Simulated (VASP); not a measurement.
**Core-hole spectrum of HfO2**

Wanted: the near-edge structure of HfO2. The cell has space group Fm-3m. The start is a cell from a database of measured crystal structures.

Calculated with VASP 6.6.1; PBE; plane waves and PAW (O, Hf_sv_GW, O), in the first sound run; inputs show where later runs differ.

### 1. Starting point

The structure is cubic, space group Fm-3m (No. 225). The conventional cell has a = 5.115 Å, b = 5.115 Å, c = 5.115 Å, α = 90.00°, β = 90.00°, γ = 90.00°. Nearest to O lie 4 Hf at 2.21 Å. Nearest to Hf lie 8 O at 2.21 Å. Farther neighbours and most contacts between anions are not listed.

### 2. Supercell without a hole

The cell without a hole gives, with ICORELEVEL = 1, the Kohn-Sham core levels of the initial state. It is a supercell, which puts a hole 6.3 Å from its nearest image.

Input file INCAR:

```
SYSTEM = HfO2
PREC = Accurate
ENCUT = 400
EDIFF = 1E-05
NELM = 100
ISMEAR = 0
SIGMA = 0.05
LREAL = .FALSE.
ALGO = Normal
GGA = PE
NBANDS = 90
LASPH = .TRUE.
LWAVE = .FALSE.
LCHARG = .FALSE.
KPAR = 2
NCORE = 4
ICORELEVEL = 1
```

Input file POSCAR:

```
HfO2
1.0
    2.5575000000      5.1150000000     -2.5575000000
    5.1150000000     -2.5575000000      2.5575000000
    2.5575000000     -5.1150000000     -2.5575000000
O Hf O
1 6 11
Direct
    0.8750000000      0.3333333333      0.9583333333
    0.5000000000      0.3333333333      0.8333333333
    0.0000000000      0.6666666667      0.6666666667
    0.5000000000      0.0000000000      0.5000000000
    0.0000000000      0.3333333333      0.3333333333
    0.5000000000      0.6666666667      0.1666666667
    0.0000000000      0.0000000000      0.0000000000
    0.3750000000      0.6666666667      0.7916666667
    0.8750000000      0.0000000000      0.6250000000
    0.3750000000      0.3333333333      0.4583333333
    0.8750000000      0.6666666667      0.2916666667
    0.3750000000      0.0000000000      0.1250000000
    0.6250000000      0.6666666667      0.5416666667
    0.1250000000      0.0000000000      0.3750000000
    0.6250000000      0.3333333333      0.2083333333
    0.1250000000      0.6666666667      0.0416666667
    0.6250000000      0.0000000000      0.8750000000
    0.1250000000      0.3333333333      0.7083333333
```

Input file KPOINTS:

```
Automatic mesh
0
Gamma
3 3 3
0 0 0
```

Potentials, in the order of the species: O, Hf_sv_GW and O (PBE family, release 64).

On the command line:

```console
> mpirun -np 8 vasp_std
```

The log of the run:

```text
[banner, memory and clock lines left out]
running    8 mpi-ranks, on    1 nodes
 distrk:  each k-point on    4 cores,    2 groups
 distr:  one band on    4 cores,    1 groups

 POSCAR found type information on POSCAR O HfO
 POSCAR found :  3 types and      18 ions
|                                                                             |
|               ----> ADVICE to this user running VASP <----                  |
|                                                                             |
|     You have a (more or less) 'large supercell' and for larger cells it     |
|     might be more efficient to use real-space projection operators.         |
|     Therefore, try LREAL= Auto in the INCAR file.                           |
|     Mind: For very accurate calculation, you might also keep the            |
|     reciprocal projection scheme (i.e. LREAL=.FALSE.).                      |
|                                                                             |

 LDA part: xc-table for (Slater+PW92), standard interpolation
 POSCAR, INCAR and KPOINTS ok, starting setup
 FFT: planning ... GRIDC
 FFT: planning ... GRID_SOFT
 FFT: planning ... GRID
 WAVECAR not read
 entering main loop
       N       E                     dE             d eps       ncg     rms          rms(c)
DAV:   1     0.107909752929E+04    0.10791E+04   -0.74961E+04  1800   0.130E+03
DAV:   2    -0.162430833055E+03   -0.12415E+04   -0.12070E+04  2294   0.372E+02
DAV:   3    -0.240371756092E+03   -0.77941E+02   -0.77566E+02  2128   0.986E+01
DAV:   4    -0.241535309727E+03   -0.11636E+01   -0.11611E+01  2136   0.122E+01
DAV:   5    -0.241556030453E+03   -0.20721E-01   -0.20707E-01  2088   0.151E+00    0.139E+02
DAV:   6    -0.199109962508E+03    0.42446E+02   -0.19920E+02  2178   0.412E+01    0.122E+02
DAV:   7    -0.198018596608E+03    0.10914E+01   -0.10442E+01  2112   0.112E+01    0.127E+02
DAV:   8    -0.200047896125E+03   -0.20293E+01   -0.28872E+00  2048   0.737E+00    0.291E+02
DAV:   9    -0.197893316692E+03    0.21546E+01   -0.53457E+00  2052   0.994E+00    0.261E+01
DAV:  10    -0.197878034151E+03    0.15283E-01   -0.12243E-01  2088   0.139E+00    0.270E+01
DAV:  11    -0.197875633090E+03    0.24011E-02   -0.13725E-02  2168   0.373E-01    0.177E+01
DAV:  12    -0.197876943112E+03   -0.13100E-02   -0.24261E-03  2080   0.144E-01    0.117E+01
DAV:  13    -0.197875085853E+03    0.18573E-02   -0.90105E-03  2120   0.268E-01    0.332E+00
DAV:  14    -0.197875149026E+03   -0.63173E-04   -0.38268E-04  2000   0.620E-02    0.833E-01
DAV:  15    -0.197875139208E+03    0.98177E-05   -0.14428E-04  1968   0.295E-02    0.209E-01
DAV:  16    -0.197875139795E+03   -0.58678E-06   -0.64670E-06  1264   0.840E-03
   1 F= -.19787514E+03 E0= -.19787514E+03  d E =-.162050E-10
```

Elapsed: 28 s, on 8 MPI ranks of AMD EPYC 7R43, shared host; peak memory 1.2 GiB; 3.5 min of CPU time.

The logs omit lines about the potential files and the build; timing stands in the text.

OUTCAR, selected parts (step 2):

```text
ion  position               nearest neighbor table
   1  0.875  0.333  0.958-   7 2.21   3 2.21   5 2.21   2 2.21
   2  0.500  0.333  0.833-  17 2.21  10 2.21  12 2.21  13 2.21  15 2.21   1 2.21  18 2.21   8 2.21

  LATTYP: Found a base centered monoclinic cell.
 ALAT       =     6.2645700172
 B/A-ratio  =     1.7320508076
 C/A-ratio  =     1.0000000000
 COS(beta)  =    -0.3333333333

 Subroutine GETGRP returns: Found  2 space group operations
 (whereof  1 operations were pure point group operations)

The static configuration has the point symmetry C_1 .
 The point group associated with its full space group is C_1h.

 Found     10 irreducible k-points:

   k-points           NKPTS =     10   k-points in BZ     NKDIM =     10   number of bands    NBANDS=     90

   dimension x,y,z NGX =    42 NGY =   42 NGZ =   42
   dimension x,y,z NGXF=    84 NGYF=   84 NGZF=   84

   ENCUT  =  400.0 eV  29.40 Ry    5.42 a.u.  10.22 10.22 10.22*2*pi/ulx,y,z

   NELECT =     144.0000    total number of electrons

 k-points in reciprocal lattice and weights: Automatic mesh
   0.00000000  0.00000000  0.00000000       0.037
   0.33333333  0.00000000  0.00000000       0.074
   0.00000000  0.33333333  0.00000000       0.074
   0.33333333  0.33333333  0.00000000       0.148
   0.00000000 -0.00000000  0.33333333       0.148
   0.33333333 -0.00000000  0.33333333       0.148
  -0.33333333 -0.00000000  0.33333333       0.148
   0.00000000 -0.33333333  0.33333333       0.074
   0.33333333 -0.33333333  0.33333333       0.074
  -0.33333333 -0.33333333  0.33333333       0.074

 the core state eigenenergies are
   1-  1s   -497.6184
   2-  1s -65248.5272  2s -11147.0180  2p  -9784.2440  3s  -2530.3008  3p  -2123.3761
       3d  -1642.4590  4s   -499.8886  4p   -366.4495  4d   -194.1806  4f     -4.5173

   3-  1s -65248.5272  2s -11147.0180  2p  -9784.2440  3s  -2530.3008  3p  -2123.3761
       3d  -1642.4590  4s   -499.8887  4p   -366.4495  4d   -194.1806  4f     -4.5173

   4-  1s -65248.5272  2s -11147.0180  2p  -9784.2440  3s  -2530.3008  3p  -2123.3761
       3d  -1642.4590  4s   -499.8887  4p   -366.4495  4d   -194.1806  4f     -4.5173

   5-  1s -65248.5272  2s -11147.0180  2p  -9784.2440  3s  -2530.3008  3p  -2123.3761
       3d  -1642.4590  4s   -499.8887  4p   -366.4495  4d   -194.1806  4f     -4.5173

   6-  1s -65248.5272  2s -11147.0180  2p  -9784.2440  3s  -2530.3008  3p  -2123.3761
       3d  -1642.4590  4s   -499.8887  4p   -366.4495  4d   -194.1806  4f     -4.5173

   7-  1s -65248.5272  2s -11147.0180  2p  -9784.2440  3s  -2530.3008  3p  -2123.3761
       3d  -1642.4590  4s   -499.8887  4p   -366.4495  4d   -194.1806  4f     -4.5173

   8-  1s   -497.6185
   9-  1s   -497.6183
  10-  1s   -497.6183
  11-  1s   -497.6183
  12-  1s   -497.6185
  13-  1s   -497.6184
  14-  1s   -497.6183
  15-  1s   -497.6183
  16-  1s   -497.6183
  17-  1s   -497.6184
  18-  1s   -497.6184

 E-fermi :   6.8419

 k-point     1 :       0.0000    0.0000    0.0000
  band No.  band energies     occupation
    ...
     68       6.0390      2.00000
     69       6.0390      2.00000
     70       6.0693      2.00000
     71       6.0694      2.00000
     72       6.0694      2.00000
     73      10.4808      0.00000
     74      10.4808      0.00000
     75      10.9588      0.00000
     76      10.9588      0.00000
     77      11.1758      0.00000
    ...

 k-point     2 :       0.3333    0.0000    0.0000
  band No.  band energies     occupation
    ...
     68       5.6281      2.00000
     69       5.9150      2.00000
     70       5.9150      2.00000
     71       6.0389      2.00000
     72       6.0389      2.00000
     73      10.9094      0.00000
     74      10.9094      0.00000
     75      10.9588      0.00000
     76      10.9588      0.00000
     77      11.2392      0.00000
    ...

 k-point     3 :       0.0000    0.3333    0.0000
  band No.  band energies     occupation
    ...
     68       5.3722      2.00000
     69       6.0065      2.00000
     70       6.0983      2.00000
     71       6.4040      2.00000
     72       6.6259      2.00000
     73      10.5591      0.00000
     74      10.8000      0.00000
     75      10.9310      0.00000
     76      11.0920      0.00000
     77      11.1628      0.00000
    ...

  Total      -12.4572138    -12.5109619    -12.4572138      0.0015857     -0.0015856     -0.0146363
  in kB      -99.4267688    -99.8557572    -99.4267688      0.0126562     -0.0126557     -0.1168190
  external PRESSURE =     -99.5697649 kB  Pullay stress =       0.0000000 kB

  energy-cutoff  :      400.00
  volume of cell :      200.74
      direct lattice vectors                 reciprocal lattice vectors
     2.557500000  5.115000000 -2.557500000     0.097751711  0.097751711 -0.097751711
     5.115000000 -2.557500000  2.557500000     0.130335614  0.000000000  0.130335614
     2.557500000 -5.115000000 -2.557500000     0.032583904 -0.097751711 -0.162919518

 POSITION                                       TOTAL-FORCE (eV/Angst)
 -----------------------------------------------------------------------------------
      6.39375     -1.27875     -3.83625         0.000104     -0.000132     -0.000104
      5.11500     -2.55750     -2.55750         0.000015      0.000004     -0.000015
      5.11500     -5.11500      0.00000        -0.000002     -0.000013      0.000004
      2.55750      0.00000     -2.55750         0.000005      0.000013     -0.000000
      2.55750     -2.55750      0.00000        -0.000011     -0.000000      0.000011
      5.11500     -0.00000      0.00000         0.000000      0.000013     -0.000005
      0.00000      0.00000      0.00000        -0.000004     -0.000013      0.000002
      6.39375     -3.83625     -1.27875         0.000110     -0.000140     -0.000100
      3.83625      1.27875     -3.83625         0.000115     -0.000135     -0.000111
      3.83625     -1.27875     -1.27875         0.000110     -0.000158     -0.000110
      6.39375      1.27875     -1.27875         0.000111     -0.000135     -0.000115
      1.27875      1.27875     -1.27875         0.000100     -0.000140     -0.000110
      6.39375     -1.27875     -1.27875        -0.000107      0.000129      0.000112
      1.27875     -1.27875     -1.27875        -0.000106      0.000139      0.000113
      3.83625      1.27875     -1.27875        -0.000114      0.000153      0.000114
      3.83625     -1.27875      1.27875        -0.000113      0.000139      0.000106
      3.83625     -1.27875     -3.83625        -0.000112      0.000129      0.000107
      3.83625     -3.83625     -1.27875        -0.000101      0.000147      0.000101
 -----------------------------------------------------------------------------------
    total drift:                               -0.000001     -0.000001     -0.000007

  FREE ENERGIE OF THE ION-ELECTRON SYSTEM (eV)
  ---------------------------------------------------
  free  energy   TOTEN  =      -197.8751397951 eV

  energy  without entropy=     -197.8751397951  energy(sigma->0) =     -197.87513980

[... 3 further parts left out ...]
```

These are scalar-relativistic Kohn-Sham levels of the ground state, with no core hole, so they are not binding energies.

Numbers from this step:

```yaml
free_energy_toten: -197.8751 eV
fermi_energy: 6.842 eV
pressure: -9.957 GPa
```

The two shallowest core shells; atoms whose shallowest level rounds to another's at 0.01 eV are left out. Core levels, by row:

```
atom  shell  level below the valence-band top (eV)
  O1     1s                                  504.2
 Hf2     4d                                  200.8
 Hf2     4f                                  11.14
```

(Continued in part 2 of 3.)

[Lines on the potential files, build, host, timing and source positions are cut from VASP's logs without a mark.]

[Logs are printed without paths, hosts, clocks, repeated set-up lines and the standing remarks that a program may print on its own settings, such as how far it seeks lower states.]

[Hosts, paths, dates, database ids (printed as entryN), source tags and the programs' standing remarks are cut or masked in the printed files.]
